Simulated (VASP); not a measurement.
# BaSr3 (Fm-3m) in VASP: further runs

Runs on BaSr3. Level: PBEsol. Tasks: single point.

All numbers are computed with VASP 6.6.1; they aren't measurements. Logs are shortened: lines on timing, memory, paths and dates and some standing lists are left out, and cuts for length are marked.

### Step 1. The cell of the first run

Symmetry: Fm-3m, No. 225, cubic system. The conventional cell has a = 9.483 Å, b = 9.483 Å, c = 9.483 Å, α = 90.00°, β = 90.00°, γ = 90.00°. Within 5.4 Å of Ba (site symmetry m-3m) lie 14 Sr at 4.11 to 4.74 Å. Within 5.4 Å of Sr (site symmetry -43m) lie 4 Ba at 4.11 Å and 10 Sr at 4.11 to 4.74 Å. Sr (site symmetry m-3m) has 8 Sr at 4.11 Å and 6 Ba at 4.74 Å within 5.4 Å.

### Step 2. Single point, PBEsol

INCAR reads:

```
SYSTEM = BaSr3
PREC = Accurate
ENCUT = 520
EDIFF = 1E-6
ISMEAR = 1
SIGMA = 0.2
LREAL = .False.
LASPH = .True.
NELM = 100
ALGO = Normal
ISIF = 2
LWAVE = .False.
LCHARG = .True.
GGA = PS
LELF = .True.
LVHAR = .True.
NBANDS = 28
```

KPOINTS reads:

```
regular mesh
0
Gamma
  4 4 4
  0 0 0
```

POSCAR reads:

```
BaSr3
1.0
    0.0000000000      4.7413987329      4.7413987329
    4.7413987329      0.0000000000      4.7413987329
    4.7413987329      4.7413987329      0.0000000000
Ba Sr
1 3
Direct
    0.0000000000      0.0000000000      0.0000000000
    0.2500000000      0.2500000000      0.2500000000
    0.7500000000      0.7500000000      0.7500000000
    0.5000000000      0.5000000000      0.5000000000
```

Potentials or basis: VASP PAW PBE potentials, release 64 (Ba_sv, Sr_sv).

The run is started by

```bash
$ cat potpaw_PBE.64/Ba_sv/POTCAR potpaw_PBE.64/Sr_sv/POTCAR > POTCAR
$ mpirun -np 1 vasp_std > vasp.out
```

OUTCAR:

```text
SYSTEM = BaSr3
   PREC = Accurate
   ENCUT = 520
   EDIFF = 1E-6
   ISMEAR = 1
   LREAL = .False.
   LASPH = .True.
   NELM = 100
   ISIF = 2
   GGA = PS

 ion  position               nearest neighbor table
   1  0.000  0.000  0.000-   2 4.11   3 4.11   3 4.11   3 4.11   3 4.11   2 4.11   2 4.11   2 4.11
                             4 4.74   4 4.74   4 4.74   4 4.74   4 4.74   4 4.74
   2  0.250  0.250  0.250-   1 4.11   4 4.11   1 4.11   1 4.11   1 4.11   4 4.11   4 4.11   4 4.11
                             3 4.74   3 4.74   3 4.74   3 4.74   3 4.74   3 4.74
   3  0.750  0.750  0.750-   1 4.11   4 4.11   4 4.11   4 4.11   4 4.11   1 4.11   1 4.11   1 4.11
                             2 4.74   2 4.74   2 4.74   2 4.74   2 4.74   2 4.74
   4  0.500  0.500  0.500-   2 4.11   3 4.11   2 4.11   2 4.11   2 4.11   3 4.11   3 4.11   3 4.11
                             1 4.74   1 4.74   1 4.74   1 4.74   1 4.74   1 4.74

  LATTYP: Found a face centered cubic cell.
 ALAT       =     9.4827974658

  Lattice vectors:

 A1 = (   0.0000000000,   4.7413987329,   4.7413987329)
 A2 = (   4.7413987329,   0.0000000000,   4.7413987329)
 A3 = (   4.7413987329,   4.7413987329,   0.0000000000)

Analysis of symmetry for initial positions (statically):
=====================================================================
 Subroutine PRICEL returns:
 Original cell was already a primitive cell.

 Routine SETGRP: Setting up the symmetry group for a
 face centered cubic supercell.

 Subroutine GETGRP returns: Found 48 space group operations
 (whereof 48 operations were pure point group operations)
 out of a pool of 48 trial point group operations.

The static configuration has the point symmetry O_h .

Analysis of symmetry for dynamics (positions and initial velocities):
=====================================================================
 Subroutine PRICEL returns:
 Original cell was already a primitive cell.

 Routine SETGRP: Setting up the symmetry group for a
 face centered cubic supercell.

 Subroutine GETGRP returns: Found 48 space group operations
 (whereof 48 operations were pure point group operations)
 out of a pool of 48 trial point group operations.

The dynamic configuration has the point symmetry O_h .

 Subroutine INISYM returns: Found 48 space group operations
 (whereof 48 operations are pure point group operations),
 and found     1 'primitive' translations

----------------------------------------------------------------------------------------

                                     Primitive cell

  volume of cell :     213.1815

  direct lattice vectors                    reciprocal lattice vectors
     0.000000000  4.741398733  4.741398733    -0.105454113  0.105454113  0.105454113
     4.741398733  0.000000000  4.741398733     0.105454113 -0.105454113  0.105454113
     4.741398733  4.741398733  0.000000000     0.105454113  0.105454113 -0.105454113

  length of vectors
     6.705350393  6.705350393  6.705350393     0.182651882  0.182651882  0.182651882

  position of ions in fractional coordinates (direct lattice)
     0.000000000  0.000000000  0.000000000
     0.250000000  0.250000000  0.250000000
     0.750000000  0.750000000  0.750000000
     0.500000000  0.500000000  0.500000000

  ion indices of the primitive-cell ions
   primitive index   ion index
                 1           1
                 2           2
                 3           3
                 4           4

----------------------------------------------------------------------------------------

 KPOINTS: regular mesh

Automatic generation of k-mesh.
 Grid dimensions read from file:
 generate k-points for:    4    4    4

 Generating k-lattice:

  Cartesian coordinates                     Fractional coordinates (reciprocal lattice)
    -0.026363528  0.026363528  0.026363528     0.250000000  0.000000000  0.000000000
     0.026363528 -0.026363528  0.026363528     0.000000000  0.250000000  0.000000000
     0.026363528  0.026363528 -0.026363528     0.000000000  0.000000000  0.250000000

  Length of vectors
     0.045662971  0.045662971  0.045662971

  Shift w.r.t. Gamma in fractional coordinates (k-lattice)
     0.000000000  0.000000000  0.000000000

 Subroutine IBZKPT returns following result:
 ===========================================

 Found      8 irreducible k-points:

 Following reciprocal coordinates:
            Coordinates               Weight
  0.000000  0.000000  0.000000      1.000000
  0.250000  0.000000  0.000000      8.000000
  0.500000  0.000000  0.000000      4.000000
  0.250000  0.250000  0.000000      6.000000
  0.500000  0.250000  0.000000     24.000000
 -0.250000  0.250000  0.000000     12.000000
  0.500000  0.500000  0.000000      3.000000
 -0.250000  0.500000  0.250000      6.000000
   k-points           NKPTS =      8   k-points in BZ     NKDIM =      8   number of bands    NBANDS=     28
   number of dos      NEDOS =    301   number of ions     NIONS =      4
   total plane-waves  NPLWV = 125000
   dimension x,y,z NGX =    50 NGY =   50 NGZ =   50
   dimension x,y,z NGXF=   100 NGYF=  100 NGZF=  100
   ions per type =               1   3
   NGX,Y,Z   is equivalent  to a cutoff of  12.40, 12.40, 12.40 a.u.
   NGXF,Y,Z  is equivalent  to a cutoff of  24.79, 24.79, 24.79 a.u.
 SYSTEM =  BaSr3
   PREC   = accura    normal or accurate (medium, high low for compatibility)
   ISTART =      0    job   : 0-new  1-cont  2-samecut
   ICHARG =      2    charge: 1-file 2-atom 10-const
   ISPIN  =      1    spin polarized calculation?
   LNONCOLLINEAR =      F non collinear calculations
   LSORBIT =      F    spin-orbit coupling
   LASPH  =      T    aspherical Exc in radial PAW
   ENCUT  =  520.0 eV  38.22 Ry    6.18 a.u.  12.47 12.47 12.47*2*pi/ulx,y,z
   NELM   =    100;   NELMIN=  2; NELMDL= -5     # of ELM steps
   EDIFF  = 0.1E-05   stopping-criterion for ELM
   LREAL  =      F    real-space projection
   EDIFFG = 0.1E-04   stopping-criterion for IOM
   NSW    =      0    number of steps for IOM
   IBRION =     -1    ionic relax: 0-MD 1-quasi-New 2-CG
   NFREE  =      0    steps in history (QN), initial steepest desc. (CG)
   ISIF   =      2    stress and relaxation
   ISYM   =      2    0-nonsym 1-usesym 2-fastsym
   POTIM  = 0.5000    time-step for ionic-motion
   TEBEG  =    0.0;   TEEND  =   0.0 temperature during run
   PSTRESS=    0.0 pullay stress
   NELECT =      40.0000    total number of electrons
   NUPDOWN=      -1.0000    fix difference up-down
   EMIN   =  10.00;   EMAX   =-10.00  energy-range for DOS
   EFERMI =   0.00;   METHOD = LEGACY
   ISMEAR =     1;   SIGMA  =   0.20  broadening in eV -4-tet -1-fermi 0-gaus
   EFERMI_NEDOS =   21; number of points for ismear=-14 and -15
   IALGO  =     38    algorithm
   IMIX   =      4    mixing-type and parameters
     AMIX     =   0.40;   BMIX     =  1.00
     AMIX_MAG =   1.60;   BMIX_MAG =  1.00
  volume/ion in A,a.u.               =      53.30       359.65
  Fermi-wavevector in a.u.,A,eV,Ry     =   0.937227  1.771103 11.951294  0.878395
  Thomas-Fermi vector in A             =   2.064317
   LORBIT       =      0    0 simple, 1 ext, 2 COOP (PROOUT), +10 PAW based schemes
   GGA     = PS    functional components
   LHFCALC =     F    Hartree Fock is set to
   AEXX    =    0.0000 exact exchange contribution
   IVDW    =     0    specifies the selected vdW correction
   LEPSILON=     F    determine dielectric tensor
   LRPA    =     F    only Hartree local field effects (RPA)
 non-spin polarized calculation
 Methfessel and Paxton  Order N= 1 SIGMA  =   0.20
  energy-cutoff  :      520.00
  volume of cell :      213.18
 maximum number of plane-waves:      5769
 NGX is ok and might be reduce to    50
   NGX = 25   NGY = 25   NGZ = 25

 number of electron      39.9999999 magnetization

 Free energy of the ion-electron system (eV)
  ---------------------------------------------------
  ext. energy  EPLUGINS =         0.00000000
  ---------------------------------------------------
  free energy    TOTEN  =        -7.66224017 eV

  energy without entropy =       -7.66407956  energy(sigma->0) =       -7.66285330

 E-fermi :   1.7293     XC(G=0):  -7.6647

 val. band max:        1.7258102283   @ k =  -0.2500   0.2500   0.0000
 cond. band min:       1.7551081027   @ k =   0.2500   0.2500   0.0000
 fundamental gap:      0.0292978744
 Fermi energy:         1.7292695884

 k-point     1 :       0.0000    0.0000    0.0000
  band No.  band energies     occupation
      1     -34.6756      2.00000
      2     -34.6644      2.00000
      3     -34.6517      2.00000
      4     -26.9300      2.00000
      5     -16.7223      2.00000
      6     -16.7223      2.00000
[... 20 lines left out ...]
     27       4.0500     -0.00000
     28       4.0500     -0.00000

 k-point     2 :       0.2500    0.0000    0.0000
  band No.  band energies     occupation
      1     -34.6731      2.00000
      2     -34.6649      2.00000
      3     -34.6537      2.00000
      4     -26.9301      2.00000
      5     -16.7334      2.00000
      6     -16.7334      2.00000
[... 20 lines left out ...]
     27       3.6776     -0.00000
     28       3.9401     -0.00000

 k-point     3 :       0.5000    0.0000    0.0000
  band No.  band energies     occupation
      1     -34.6693      2.00000
      2     -34.6660      2.00000
      3     -34.6563      2.00000
      4     -26.9301      2.00000
      5     -16.7413      2.00000
      6     -16.7413      2.00000
[... 20 lines left out ...]
     27       3.0534     -0.00000
     28       3.0534     -0.00000

 k-point     4 :       0.2500    0.2500    0.0000
  band No.  band energies     occupation
      1     -34.6722      2.00000
      2     -34.6650      2.00000
      3     -34.6546      2.00000
      4     -26.9301      2.00000
      5     -16.7477      2.00000
      6     -16.7477      2.00000
[... 20 lines left out ...]
     27       3.8576     -0.00000
     28       4.3931     -0.00000

 k-point     5 :       0.5000    0.2500    0.0000
  band No.  band energies     occupation
      1     -34.6682      2.00000
      2     -34.6657      2.00000
      3     -34.6578      2.00000
      4     -26.9301      2.00000
      5     -16.7547      2.00000
      6     -16.7499      2.00000
[... 20 lines left out ...]
     27       3.3311     -0.00000
     28       3.4172     -0.00000

 k-point     6 :      -0.2500    0.2500    0.0000
  band No.  band energies     occupation
      1     -34.6697      2.00000
      2     -34.6655      2.00000
      3     -34.6565      2.00000
      4     -26.9301      2.00000
      5     -16.7432      2.00000
      6     -16.7418      2.00000
[... 20 lines left out ...]
     27       3.3324     -0.00000
     28       3.8316     -0.00000

 k-point     7 :       0.5000    0.5000    0.0000
  band No.  band energies     occupation
      1     -34.6666      2.00000
      2     -34.6655      2.00000
      3     -34.6596      2.00000
      4     -26.9302      2.00000
      5     -16.7651      2.00000
      6     -16.7651      2.00000
[... 20 lines left out ...]
     27       3.7758     -0.00000
     28       3.7759     -0.00000

 k-point     8 :      -0.2500    0.5000    0.2500
  band No.  band energies     occupation
      1     -34.6660      2.00000
      2     -34.6660      2.00000
      3     -34.6596      2.00000
      4     -26.9302      2.00000
      5     -16.7635      2.00000
      6     -16.7313      2.00000
[... 20 lines left out ...]
     27       3.2401     -0.00000
     28       3.3168     -0.00000

------------------------ aborting loop because EDIFF is reached ----------------------------------------

  FORCE on cell =-STRESS in cart. coord.  units (eV):
  Direction    XX          YY          ZZ          XY          YZ          ZX
  --------------------------------------------------------------------------------------
  -------------------------------------------------------------------------------------
  Total       -0.2316479     -0.2316479     -0.2316479      0.0000000     -0.0000000      0.0000000
  in kB       -1.7409631     -1.7409631     -1.7409631      0.0000000     -0.0000000      0.0000000
  external PRESSURE =      -1.7409631 kB  Pullay stress =       0.0000000 kB

 VOLUME and BASIS-vectors are now :
 -----------------------------------------------------------------------------
  energy-cutoff  :      520.00
  volume of cell :      213.18
      direct lattice vectors                 reciprocal lattice vectors
     0.000000000  4.741398733  4.741398733    -0.105454113  0.105454113  0.105454113
     4.741398733  0.000000000  4.741398733     0.105454113 -0.105454113  0.105454113
     4.741398733  4.741398733  0.000000000     0.105454113  0.105454113 -0.105454113

 POSITION                                       TOTAL-FORCE (eV/Angst)
 -----------------------------------------------------------------------------------
      0.00000      0.00000      0.00000        -0.000000     -0.000000      0.000000
      2.37070      2.37070      2.37070         0.000000     -0.000000      0.000000
      7.11210      7.11210      7.11210         0.000000      0.000000     -0.000000
      4.74140      4.74140      4.74140        -0.000000     -0.000000      0.000000
 -----------------------------------------------------------------------------------
    total drift:                               -0.000000     -0.000000     -0.000000

  FREE ENERGIE OF THE ION-ELECTRON SYSTEM (eV)
  ---------------------------------------------------
  free  energy   TOTEN  =        -7.6622401737 eV

  energy  without entropy=       -7.6640795573  energy(sigma->0) =       -7.66285330
```

Run time: 39 s. Hardware: 1 thread of Intel Xeon Platinum 8488C (Sapphire Rapids), shared host; peak memory 0.35 GiB.

Results:

```
Free energy            : -7.6622 eV
Pressure               : -0.2 GPa
Band gap on the k mesh : zero (bands 20 and 21 overlap by 0.17 eV)
```

Levels at points of the mesh, in eV from the Fermi level:
```tsv
k point	band 17	band 18	band 19	band 20	band 21	band 22	band 23	band 24
(0.00, 0.00, 0.00)	-3.51	-0.34	-0.34	0.16	0.16	0.16	0.67	0.67
(0.50, 0.00, 0.00)	-1.99	-1.94	-0.02	-0.02	0.44	0.44	0.60	0.62
(0.50, 0.50, 0.00)	-1.64	-1.49	-1.18	-0.75	0.61	0.61	0.99	1.04
```

Caveat: the PAW data sets were made with another functional, which shifts forces and pressure a little; spin-orbit coupling is left out, which moves the levels of the heavy elements.

### Step 3. Single point, PBEsol

This run uses another cell than the first one, of 54.84 Å³/atom.

INCAR reads:

```
PREC = Accurate
ENCUT = 520
EDIFF = 1E-7
ISMEAR = 1
SIGMA = 0.2
LREAL = F
LASPH = T
NELM = 60
ALGO = Normal
ISIF = 2
LWAVE = F
LCHARG = F
GGA = PS
NBANDS = 28
```

KPOINTS reads:

```
Automatic mesh
0
Gamma
  4 4 4
```

POSCAR reads:

```
BaSr3
1.0
    0.0000000000      4.7867737266      4.7867737266
    4.7867737266      0.0000000000      4.7867737266
    4.7867737266      4.7867737266      0.0000000000
Ba Sr
1 3
Direct
    0.0000000000      0.0000000000      0.0000000000
    0.2500000000      0.2500000000      0.2500000000
    0.7500000000      0.7500000000      0.7500000000
    0.5000000000      0.5000000000      0.5000000000
```

Potentials or basis: VASP PAW PBE potentials, release 64 (Ba_sv, Sr_sv).

The run is started by

```bash
$ cat potpaw_PBE.64/Ba_sv/POTCAR potpaw_PBE.64/Sr_sv/POTCAR > POTCAR
$ mpirun -np 1 vasp_std > vasp.out
```

OUTCAR:

```text
PREC = Accurate
   ENCUT = 520
   EDIFF = 1E-7
   ISMEAR = 1
   LREAL = F
   LASPH = T
   NELM = 60
   ISIF = 2
   GGA = PS

 ion  position               nearest neighbor table
   1  0.000  0.000  0.000-   3 4.15   3 4.15   3 4.15   2 4.15   3 4.15   2 4.15   2 4.15   2 4.15
                             4 4.79   4 4.79   4 4.79   4 4.79   4 4.79   4 4.79
   2  0.250  0.250  0.250-   1 4.15   1 4.15   1 4.15   1 4.15   4 4.15   4 4.15   4 4.15   4 4.15
                             3 4.79   3 4.79   3 4.79   3 4.79   3 4.79   3 4.79
[... 435 lines left out ...]
  -------------------------------------------------------------------------------------
  Total       -0.6859931     -0.6859931     -0.6859931     -0.0000000     -0.0000000      0.0000000
  in kB       -5.0103913     -5.0103913     -5.0103913     -0.0000000     -0.0000000      0.0000000
  external PRESSURE =      -5.0103913 kB  Pullay stress =       0.0000000 kB

 VOLUME and BASIS-vectors are now :
 -----------------------------------------------------------------------------
  energy-cutoff  :      520.00
  volume of cell :      219.36
      direct lattice vectors                 reciprocal lattice vectors
     0.000000000  4.786773727  4.786773727    -0.104454488  0.104454488  0.104454488
     4.786773727  0.000000000  4.786773727     0.104454488 -0.104454488  0.104454488
     4.786773727  4.786773727  0.000000000     0.104454488  0.104454488 -0.104454488

 POSITION                                       TOTAL-FORCE (eV/Angst)
 -----------------------------------------------------------------------------------
      0.00000      0.00000      0.00000         0.000000     -0.000000      0.000000
      2.39339      2.39339      2.39339         0.000000      0.000000     -0.000000
      7.18016      7.18016      7.18016        -0.000000      0.000000     -0.000000
      4.78677      4.78677      4.78677         0.000000     -0.000000      0.000000
 -----------------------------------------------------------------------------------
    total drift:                               -0.000000     -0.000000     -0.000000

  FREE ENERGIE OF THE ION-ELECTRON SYSTEM (eV)
  ---------------------------------------------------
  free  energy   TOTEN  =        -7.6493058617 eV

  energy  without entropy=       -7.6513960319  energy(sigma->0) =       -7.65000259
```

OSZICAR:

```text
N       E                     dE             d eps       ncg     rms          rms(c)
DAV:   1     0.263351058064E+03    0.26335E+03   -0.17962E+04   448   0.120E+03
DAV:   2     0.144796717091E+02   -0.24887E+03   -0.24494E+03   568   0.278E+02
DAV:   3    -0.648671482711E+01   -0.20966E+02   -0.20765E+02   708   0.583E+01
DAV:   4    -0.764796715866E+01   -0.11613E+01   -0.11578E+01   636   0.122E+01
DAV:   5    -0.769660262993E+01   -0.48635E-01   -0.48600E-01   648   0.212E+00    0.190E+01
DAV:   6    -0.765891759855E+01    0.37685E-01   -0.10181E-01   568   0.149E+00    0.111E+01
DAV:   7    -0.764903511193E+01    0.98825E-02   -0.12193E-01   656   0.186E+00    0.418E-01
DAV:   8    -0.764916290925E+01   -0.12780E-03   -0.86705E-03   576   0.305E-01    0.206E-01
DAV:   9    -0.764927597295E+01   -0.11306E-03   -0.44346E-04   640   0.937E-02    0.971E-02
DAV:  10    -0.764930264245E+01   -0.26669E-04   -0.24323E-05   636   0.255E-02    0.145E-02
DAV:  11    -0.764930564537E+01   -0.30029E-05   -0.32933E-06   672   0.113E-02    0.431E-03
DAV:  12    -0.764930618530E+01   -0.53993E-06   -0.67343E-07   620   0.399E-03    0.220E-03
DAV:  13    -0.764930571841E+01    0.46689E-06   -0.10817E-07   312   0.232E-03    0.180E-03
DAV:  14    -0.764930585993E+01   -0.14152E-06   -0.33550E-08   284   0.927E-04    0.604E-04
DAV:  15    -0.764930586173E+01   -0.17972E-08   -0.10866E-08   284   0.386E-04
   1 F= -.76493059E+01 E0= -.76500026E+01  d E =0.209017E-02
```

stdout:

```text
POSCAR found type information on POSCAR BaSr
 POSCAR found :  2 types and       4 ions
 scaLAPACK will be used
 -----------------------------------------------------------------------------
|                                                                             |
|                                                                             |
|     You enforced a specific xc type in the INCAR file but a different       |
|     I HOPE YOU KNOW WHAT YOU ARE DOING!                                     |
|                                                                             |
 -----------------------------------------------------------------------------

 LDA part: xc-table for (Slater+PW92), standard interpolation
 POSCAR, INCAR and KPOINTS ok, starting setup
 FFT: planning ... GRIDC
 FFT: planning ... GRID_SOFT
 FFT: planning ... GRID
 WAVECAR not read
 entering main loop
```

Wall time 44 s (1 thread of Intel Xeon Platinum 8488C (Sapphire Rapids), shared host); peak memory 0.35 GiB.

What came out:

```
Free energy            : -7.6493 eV
Pressure               : -0.5 GPa
Band gap on the k mesh : zero (bands 20 and 21 overlap by 0.16 eV)
```

Caveat: the PAW data sets were made with another functional, which shifts forces and pressure a little; spin-orbit coupling is left out, which moves the levels of the heavy elements.

[end of part 1 of 2]

The gap in the log of VASP goes by the Fermi energy; the results here count the filled bands.